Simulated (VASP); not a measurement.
# PrFeAsO (P4/nmm) in VASP: density of states with PBEsol

Aim: the density of states of PrFeAsO with PBEsol.

Everything below comes from runs of VASP 6.6.1. Logs are shortened: lines on timing, memory, paths and dates and some standing lists are left out, and cuts for length are marked.

### Step 1. The crystal as given

It takes space group P4/nmm (No. 129, tetragonal). Conventional cell: a = 4.025 Å, b = 4.025 Å, c = 7.591 Å, α = 90.00°, β = 90.00°, γ = 90.00°. Pr (site symmetry 4mm) has 4 O at 2.32 Å as nearest neighbours. Around Fe (site symmetry -4m2) lie 4 As at 2.24 Å. As (site symmetry 4mm) is surrounded by 4 Fe at 2.24 Å. O (site symmetry -4m2) has 4 Pr at 2.32 Å as nearest neighbours.

### Step 2. Density of states, PBEsol, collinear spin, typed start

POSCAR

```
PrFeAsO
1.0
    4.0253561513      0.0000000000      0.0000000000
    0.0000000000      4.0253561513      0.0000000000
    0.0000000000      0.0000000000      7.5907613553
Pr Fe As O
2 2 2 2
Direct
    0.5000000000      0.0000000000      0.1525911784
    0.0000000000      0.5000000000      0.8474088216
    0.0000000000      0.0000000000      0.5000000000
    0.5000000000      0.5000000000      0.5000000000
    0.5000000000      0.0000000000      0.6306503012
    0.0000000000      0.5000000000      0.3693496988
    0.0000000000      0.0000000000      0.0000000000
    0.5000000000      0.5000000000      0.0000000000
```

INCAR.step1

```
PREC = Accurate
ENCUT = 520
EDIFF = 1E-6
ISMEAR = 0
SIGMA = 0.1
LREAL = F
LASPH = T
NELM = 150
ALGO = Normal
ISIF = 2
LWAVE = F
LCHARG = T
ISPIN = 2
MAGMOM = 2.08 2.08 -1.21 -1.21 0 0 0 0
LMAXMIX = 6
GGA = PS
NBANDS = 46
```

INCAR.step2

```
PREC = Accurate
ENCUT = 520
EDIFF = 1E-6
ISMEAR = 0
SIGMA = 0.1
LREAL = F
LASPH = T
NELM = 150
ALGO = Normal
ISIF = 2
LWAVE = F
LCHARG = F
ISPIN = 2
MAGMOM = 2.08 2.08 -1.21 -1.21 0 0 0 0
LORBIT = 10
LMAXMIX = 6
GGA = PS
NBANDS = 46
NEDOS = 1001
ICHARG = 11
```

KPOINTS

```
regular mesh
0
Gamma
  1 1 1
```

Potentials or basis: VASP PAW PBE potentials, release 64 (Pr, Fe, As, O).

Started as:

```sh
cat potpaw_PBE.64/Pr/POTCAR potpaw_PBE.64/Fe/POTCAR potpaw_PBE.64/As/POTCAR potpaw_PBE.64/O/POTCAR > POTCAR
cp INCAR.step1 INCAR
mpirun -np 1 vasp_std > vasp.out
cp INCAR.step2 INCAR
mpirun -np 1 vasp_std > vasp.out
```

OUTCAR:

```text
PREC = Accurate
   ENCUT = 520
   EDIFF = 1E-6
   ISMEAR = 0
   LREAL = F
   LASPH = T
   NELM = 150
   ISIF = 2
   ISPIN = 2
   LORBIT = 10
   GGA = PS
   ICHARG = 11

 ion  position               nearest neighbor table
   1  0.500  0.000  0.153-   7 2.32   8 2.32   8 2.32   7 2.32   4 3.32   3 3.32   3 3.32   4 3.32

   2  0.000  0.500  0.847-   7 2.32   8 2.32   7 2.32   8 2.32   3 3.32   3 3.32   4 3.32   4 3.32

   3  0.000  0.000  0.500-   5 2.24   6 2.24   6 2.24   5 2.24   4 2.85   4 2.85   4 2.85   4 2.85
                             1 3.32   2 3.32   2 3.32   1 3.32
   4  0.500  0.500  0.500-   5 2.24   6 2.24   5 2.24   6 2.24   3 2.85   3 2.85   3 2.85   3 2.85
                             2 3.32   1 3.32   2 3.32   1 3.32
   5  0.500  0.000  0.631-   3 2.24   4 2.24   4 2.24   3 2.24
   6  0.000  0.500  0.369-   3 2.24   4 2.24   3 2.24   4 2.24
   7  0.000  0.000  0.000-   1 2.32   2 2.32   2 2.32   1 2.32
   8  0.500  0.500  0.000-   1 2.32   2 2.32   1 2.32   2 2.32

  LATTYP: Found a simple tetragonal cell.
 ALAT       =     4.0253561513
 C/A-ratio  =     1.8857365833

  Lattice vectors:

 A1 = (   4.0253561513,   0.0000000000,   0.0000000000)
 A2 = (   0.0000000000,   4.0253561513,   0.0000000000)
 A3 = (   0.0000000000,   0.0000000000,   7.5907613553)

Analysis of symmetry for initial positions (statically):
=====================================================================
 Subroutine PRICEL returns:
 Original cell was already a primitive cell.

 Routine SETGRP: Setting up the symmetry group for a
 simple tetragonal supercell.

 Subroutine GETGRP returns: Found 16 space group operations
 (whereof  8 operations were pure point group operations)
 out of a pool of 16 trial point group operations.

The static configuration has the point symmetry D_2d.
 The point group associated with its full space group is D_4h.

Analysis of symmetry for dynamics (positions and initial velocities):
=====================================================================
 Subroutine PRICEL returns:
 Original cell was already a primitive cell.

 Routine SETGRP: Setting up the symmetry group for a
 simple tetragonal supercell.

 Subroutine GETGRP returns: Found 16 space group operations
 (whereof  8 operations were pure point group operations)
 out of a pool of 16 trial point group operations.

The dynamic configuration has the point symmetry D_2d.
 The point group associated with its full space group is D_4h.

Analysis of structural, dynamic, and magnetic symmetry:
=====================================================================
 Subroutine PRICEL returns:
 Original cell was already a primitive cell.

 Routine SETGRP: Setting up the symmetry group for a
 simple tetragonal supercell.

 Subroutine GETGRP returns: Found 16 space group operations
 (whereof  8 operations were pure point group operations)
 out of a pool of 16 trial point group operations.

The overall configuration has the point symmetry D_2d.
 The point group associated with its full space group is D_4h.

 Subroutine INISYM returns: Found 16 space group operations
 (whereof  8 operations are pure point group operations),
 and found     1 'primitive' translations

----------------------------------------------------------------------------------------

                                     Primitive cell

  volume of cell :     122.9968

  direct lattice vectors                    reciprocal lattice vectors
     4.025356151  0.000000000  0.000000000     0.248425223  0.000000000  0.000000000
     0.000000000  4.025356151  0.000000000     0.000000000  0.248425223  0.000000000
     0.000000000  0.000000000  7.590761355     0.000000000  0.000000000  0.131739091

  length of vectors
     4.025356151  4.025356151  7.590761355     0.248425223  0.248425223  0.131739091

  position of ions in fractional coordinates (direct lattice)
     0.500000000  0.000000000  0.152591178
     0.000000000  0.500000000  0.847408822
     0.000000000  0.000000000  0.500000000
     0.500000000  0.500000000  0.500000000
     0.500000000  0.000000000  0.630650301
     0.000000000  0.500000000  0.369349699
     0.000000000  0.000000000  0.000000000
     0.500000000  0.500000000  0.000000000

  ion indices of the primitive-cell ions
   primitive index   ion index
                 1           1
                 2           2
                 3           3
                 4           4
                 5           5
                 6           6
                 7           7
                 8           8

----------------------------------------------------------------------------------------

 KPOINTS: regular mesh

Automatic generation of k-mesh.
 Grid dimensions read from file:
 generate k-points for:    1    1    1

 Generating k-lattice:

  Cartesian coordinates                     Fractional coordinates (reciprocal lattice)
     0.248425223  0.000000000  0.000000000     1.000000000  0.000000000  0.000000000
     0.000000000  0.248425223  0.000000000     0.000000000  1.000000000  0.000000000
     0.000000000  0.000000000  0.131739091     0.000000000  0.000000000  1.000000000

  Length of vectors
     0.248425223  0.248425223  0.131739091

  Shift w.r.t. Gamma in fractional coordinates (k-lattice)
     0.000000000  0.000000000  0.000000000

 Subroutine IBZKPT returns following result:
 ===========================================

 Found      1 irreducible k-points:

 Following reciprocal coordinates:
            Coordinates               Weight
  0.000000  0.000000  0.000000      1.000000
   k-points           NKPTS =      1   k-points in BZ     NKDIM =      1   number of bands    NBANDS=     46
   number of dos      NEDOS =   1001   number of ions     NIONS =      8
   total plane-waves  NPLWV =  50400
   dimension x,y,z NGX =    30 NGY =   30 NGZ =   56
   dimension x,y,z NGXF=    60 NGYF=   60 NGZF=  112
   ions per type =               2   2   2   2
   NGX,Y,Z   is equivalent  to a cutoff of  12.39, 12.39, 12.26 a.u.
   NGXF,Y,Z  is equivalent  to a cutoff of  24.78, 24.78, 24.53 a.u.
 SYSTEM =  unknown system
   PREC   = accura    normal or accurate (medium, high low for compatibility)
   ISTART =      0    job   : 0-new  1-cont  2-samecut
   ICHARG =     11    charge: 1-file 2-atom 10-const
   ISPIN  =      2    spin polarized calculation?
   LNONCOLLINEAR =      F non collinear calculations
   LSORBIT =      F    spin-orbit coupling
   LASPH  =      T    aspherical Exc in radial PAW
   ENCUT  =  520.0 eV  38.22 Ry    6.18 a.u.   7.48  7.48 14.11*2*pi/ulx,y,z
   NELM   =    150;   NELMIN=  2; NELMDL=  0     # of ELM steps
   EDIFF  = 0.1E-05   stopping-criterion for ELM
   LREAL  =      F    real-space projection
   EDIFFG = 0.1E-04   stopping-criterion for IOM
   NSW    =      0    number of steps for IOM
   IBRION =     -1    ionic relax: 0-MD 1-quasi-New 2-CG
   NFREE  =      0    steps in history (QN), initial steepest desc. (CG)
   ISIF   =      2    stress and relaxation
   ISYM   =      2    0-nonsym 1-usesym 2-fastsym
   POTIM  = 0.5000    time-step for ionic-motion
   TEBEG  =    0.0;   TEEND  =   0.0 temperature during run
   PSTRESS=    0.0 pullay stress
   NELECT =      64.0000    total number of electrons
   NUPDOWN=      -1.0000    fix difference up-down
   EMIN   =  10.00;   EMAX   =-10.00  energy-range for DOS
   EFERMI =   0.00;   METHOD = LEGACY
   ISMEAR =     0;   SIGMA  =   0.10  broadening in eV -4-tet -1-fermi 0-gaus
   EFERMI_NEDOS =   21; number of points for ismear=-14 and -15
   IALGO  =     38    algorithm
   IMIX   =      4    mixing-type and parameters
     AMIX     =   0.40;   BMIX     =  1.00
     AMIX_MAG =   1.60;   BMIX_MAG =  1.00
  volume/ion in A,a.u.               =      15.37       103.75
  Fermi-wavevector in a.u.,A,eV,Ry     =   1.316751  2.488298 23.590216  1.733832
  Thomas-Fermi vector in A             =   2.446840
   LORBIT       =     10    0 simple, 1 ext, 2 COOP (PROOUT), +10 PAW based schemes
   GGA     = PS    functional components
   LHFCALC =     F    Hartree Fock is set to
   AEXX    =    0.0000 exact exchange contribution
   IVDW    =     0    specifies the selected vdW correction
   LEPSILON=     F    determine dielectric tensor
   LRPA    =     F    only Hartree local field effects (RPA)
 spin polarized calculation
 Gauss-broadening in eV      SIGMA  =   0.10
  energy-cutoff  :      520.00
  volume of cell :      123.00
 maximum number of plane-waves:      3317
 NGX is ok and might be reduce to    30

 number of electron      63.9999990 magnetization       1.9992396

 Free energy of the ion-electron system (eV)
  ---------------------------------------------------
  ext. energy  EPLUGINS =         0.00000000
  ---------------------------------------------------
  free energy    TOTEN  =       -62.98510640 eV

  energy without entropy =      -62.86763902  energy(sigma->0) =      -62.92637271

 E-fermi :   7.6131     XC(G=0): -11.6468

 val. band max:        7.5859192794   @ k =   0.0000   0.0000   0.0000
 cond. band min:       7.6430983873   @ k =   0.0000   0.0000   0.0000
 fundamental gap:      0.0571791079
 Fermi energy:         7.6130900979

 spin component 1

 k-point     1 :       0.0000    0.0000    0.0000
  band No.  band energies     occupation
      1     -28.4101      1.00000
      2     -28.2277      1.00000
      3     -13.1658      1.00000
      4     -11.5131      1.00000
      5     -10.6672      1.00000
      6     -10.6672      1.00000
[... 36 lines left out ...]
     43       8.2459      0.00000
     44       8.2459      0.00000
 Fermi energy:         7.6130900979

 spin component 2

 k-point     1 :       0.0000    0.0000    0.0000
  band No.  band energies     occupation
      1     -27.4715      1.00000
      2     -27.2662      1.00000
      3     -12.9541      1.00000
      4     -11.5744      1.00000
      5      -9.9890      1.00000
      6      -9.9890      1.00000
[... 36 lines left out ...]
     43       9.1787      0.00000
     44       9.3289      0.00000
 [bands above 44 left out]

------------------------ aborting loop because EDIFF is reached ----------------------------------------

  FORCE on cell =-STRESS in cart. coord.  units (eV):
  Direction    XX          YY          ZZ          XY          YZ          ZX
  --------------------------------------------------------------------------------------
  -------------------------------------------------------------------------------------
  Total        0.4159325      0.4159325      0.2092667      0.0000000      0.0000000      0.0000000
  in kB        5.4180057      5.4180057      2.7259428      0.0000000      0.0000000      0.0000000
  external PRESSURE =       4.5206514 kB  Pullay stress =       0.0000000 kB

 VOLUME and BASIS-vectors are now :
 -----------------------------------------------------------------------------
  energy-cutoff  :      520.00
  volume of cell :      123.00
      direct lattice vectors                 reciprocal lattice vectors
     4.025356151  0.000000000  0.000000000     0.248425223  0.000000000  0.000000000
     0.000000000  4.025356151  0.000000000     0.000000000  0.248425223  0.000000000
     0.000000000  0.000000000  7.590761355     0.000000000  0.000000000  0.131739091

 POSITION                                       TOTAL-FORCE (eV/Angst)
 -----------------------------------------------------------------------------------
      2.01268      0.00000      1.15828         0.000000      0.000000     -0.014449
      0.00000      2.01268      6.43248         0.000000     -0.000000      0.014449
      0.00000      0.00000      3.79538         0.000000     -0.000000      0.000000
      2.01268      2.01268      3.79538         0.000000      0.000000      0.000000
      2.01268      0.00000      4.78712        -0.000000      0.000000      0.058493
      0.00000      2.01268      2.80365        -0.000000      0.000000     -0.058493
      0.00000      0.00000      0.00000         0.000000      0.000000      0.000000
      2.01268      2.01268      0.00000         0.000000      0.000000      0.000000
 -----------------------------------------------------------------------------------
    total drift:                                0.000000      0.000000      0.000000

  FREE ENERGIE OF THE ION-ELECTRON SYSTEM (eV)
  ---------------------------------------------------
  free  energy   TOTEN  =       -62.9851063980 eV

  energy  without entropy=      -62.8676390247  energy(sigma->0) =      -62.92637271

 total charge

# of ion       s       p       d       f       tot
--------------------------------------------------
    1        1.933   5.351   0.576   2.145  10.005
    2        1.933   5.351   0.576   2.145  10.005
    3        0.331   0.598   6.719   0.000   7.648
    4        0.331   0.598   6.719   0.000   7.648
    5        1.175   1.697   0.081   0.000   2.953
    6        1.175   1.697   0.081   0.000   2.953
    7        1.564   3.417   0.000   0.000   4.981
    8        1.564   3.417   0.000   0.000   4.981
--------------------------------------------------
tot         10.007  22.125  14.751   4.290  51.174

 magnetization (x)

# of ion       s       p       d       f       tot
--------------------------------------------------
    1       -0.014  -0.038   0.046   1.940   1.934
    2       -0.014  -0.038   0.046   1.940   1.934
    3       -0.016  -0.003  -1.120   0.000  -1.139
    4       -0.016  -0.003  -1.120   0.000  -1.139
    5       -0.007   0.014   0.008   0.000   0.015
    6       -0.007   0.014   0.008   0.000   0.015
    7       -0.003  -0.042   0.000   0.000  -0.045
    8       -0.003  -0.042   0.000   0.000  -0.045
--------------------------------------------------
tot         -0.080  -0.137  -2.132   3.881   1.531
```

Wall time 68 s (1 thread of Intel Xeon 6975P-C (Granite Rapids), shared host); peak memory 0.26 GiB.

What came out:

| Quantity | Value |
| --- | --- |
| Net moment | 2.00 μB per cell |
| Site moments | Pr +1.93; Fe -1.14; As +0.01; O -0.04 μB |
| Valence electrons inside the program's atomic spheres | Pr 10.01; Fe 7.65; As 2.95; O 4.98 |

States per cell in windows of 1 eV (zero at the valence-band top; states under -8 eV left out):
```
from (eV)     up   down  Pr1_f_up  Pr2_f_up  Pr1_f_down  Pr2_f_down  Fe3_d_down  Fe4_d_down
     -8.0   0.00   0.00      0.00      0.00        0.00        0.00        0.00        0.00
     -7.0   1.00   1.00      0.00      0.00        0.00        0.00        0.04        0.04
     -6.0   3.01   3.95      0.01      0.01        0.01        0.01        0.13        0.13
     -5.0   3.89   3.08      0.05      0.05        0.02        0.02        0.39        0.39
     -4.0   4.10   4.98      0.04      0.04        0.03        0.03        0.89        0.89
     -3.0   0.95   0.14      0.00      0.00        0.00        0.00        0.05        0.05
     -2.0   1.05   0.93      0.09      0.09        0.01        0.01        0.34        0.34
     -1.0   6.16   4.93      1.51      1.51        0.02        0.02        2.02        2.02
      0.0  11.84   0.00      4.86      4.86        0.00        0.00        0.00        0.00
      1.0   2.00  14.63      0.02      0.02        5.96        5.96        0.13        0.13
      2.0   0.00   0.37      0.00      0.00        0.16        0.16        0.00        0.00
```

Caveat: the k mesh is coarse (spacing up to 1.56 Å⁻¹), so the values aren't converged; the magnetic or orbital state may not be the lowest; the PAW data sets were made with another functional, which shifts forces and pressure a little; spin-orbit coupling is left out, which moves the levels of the heavy elements; without U or exact exchange the f levels are misplaced, which can shift volumes.
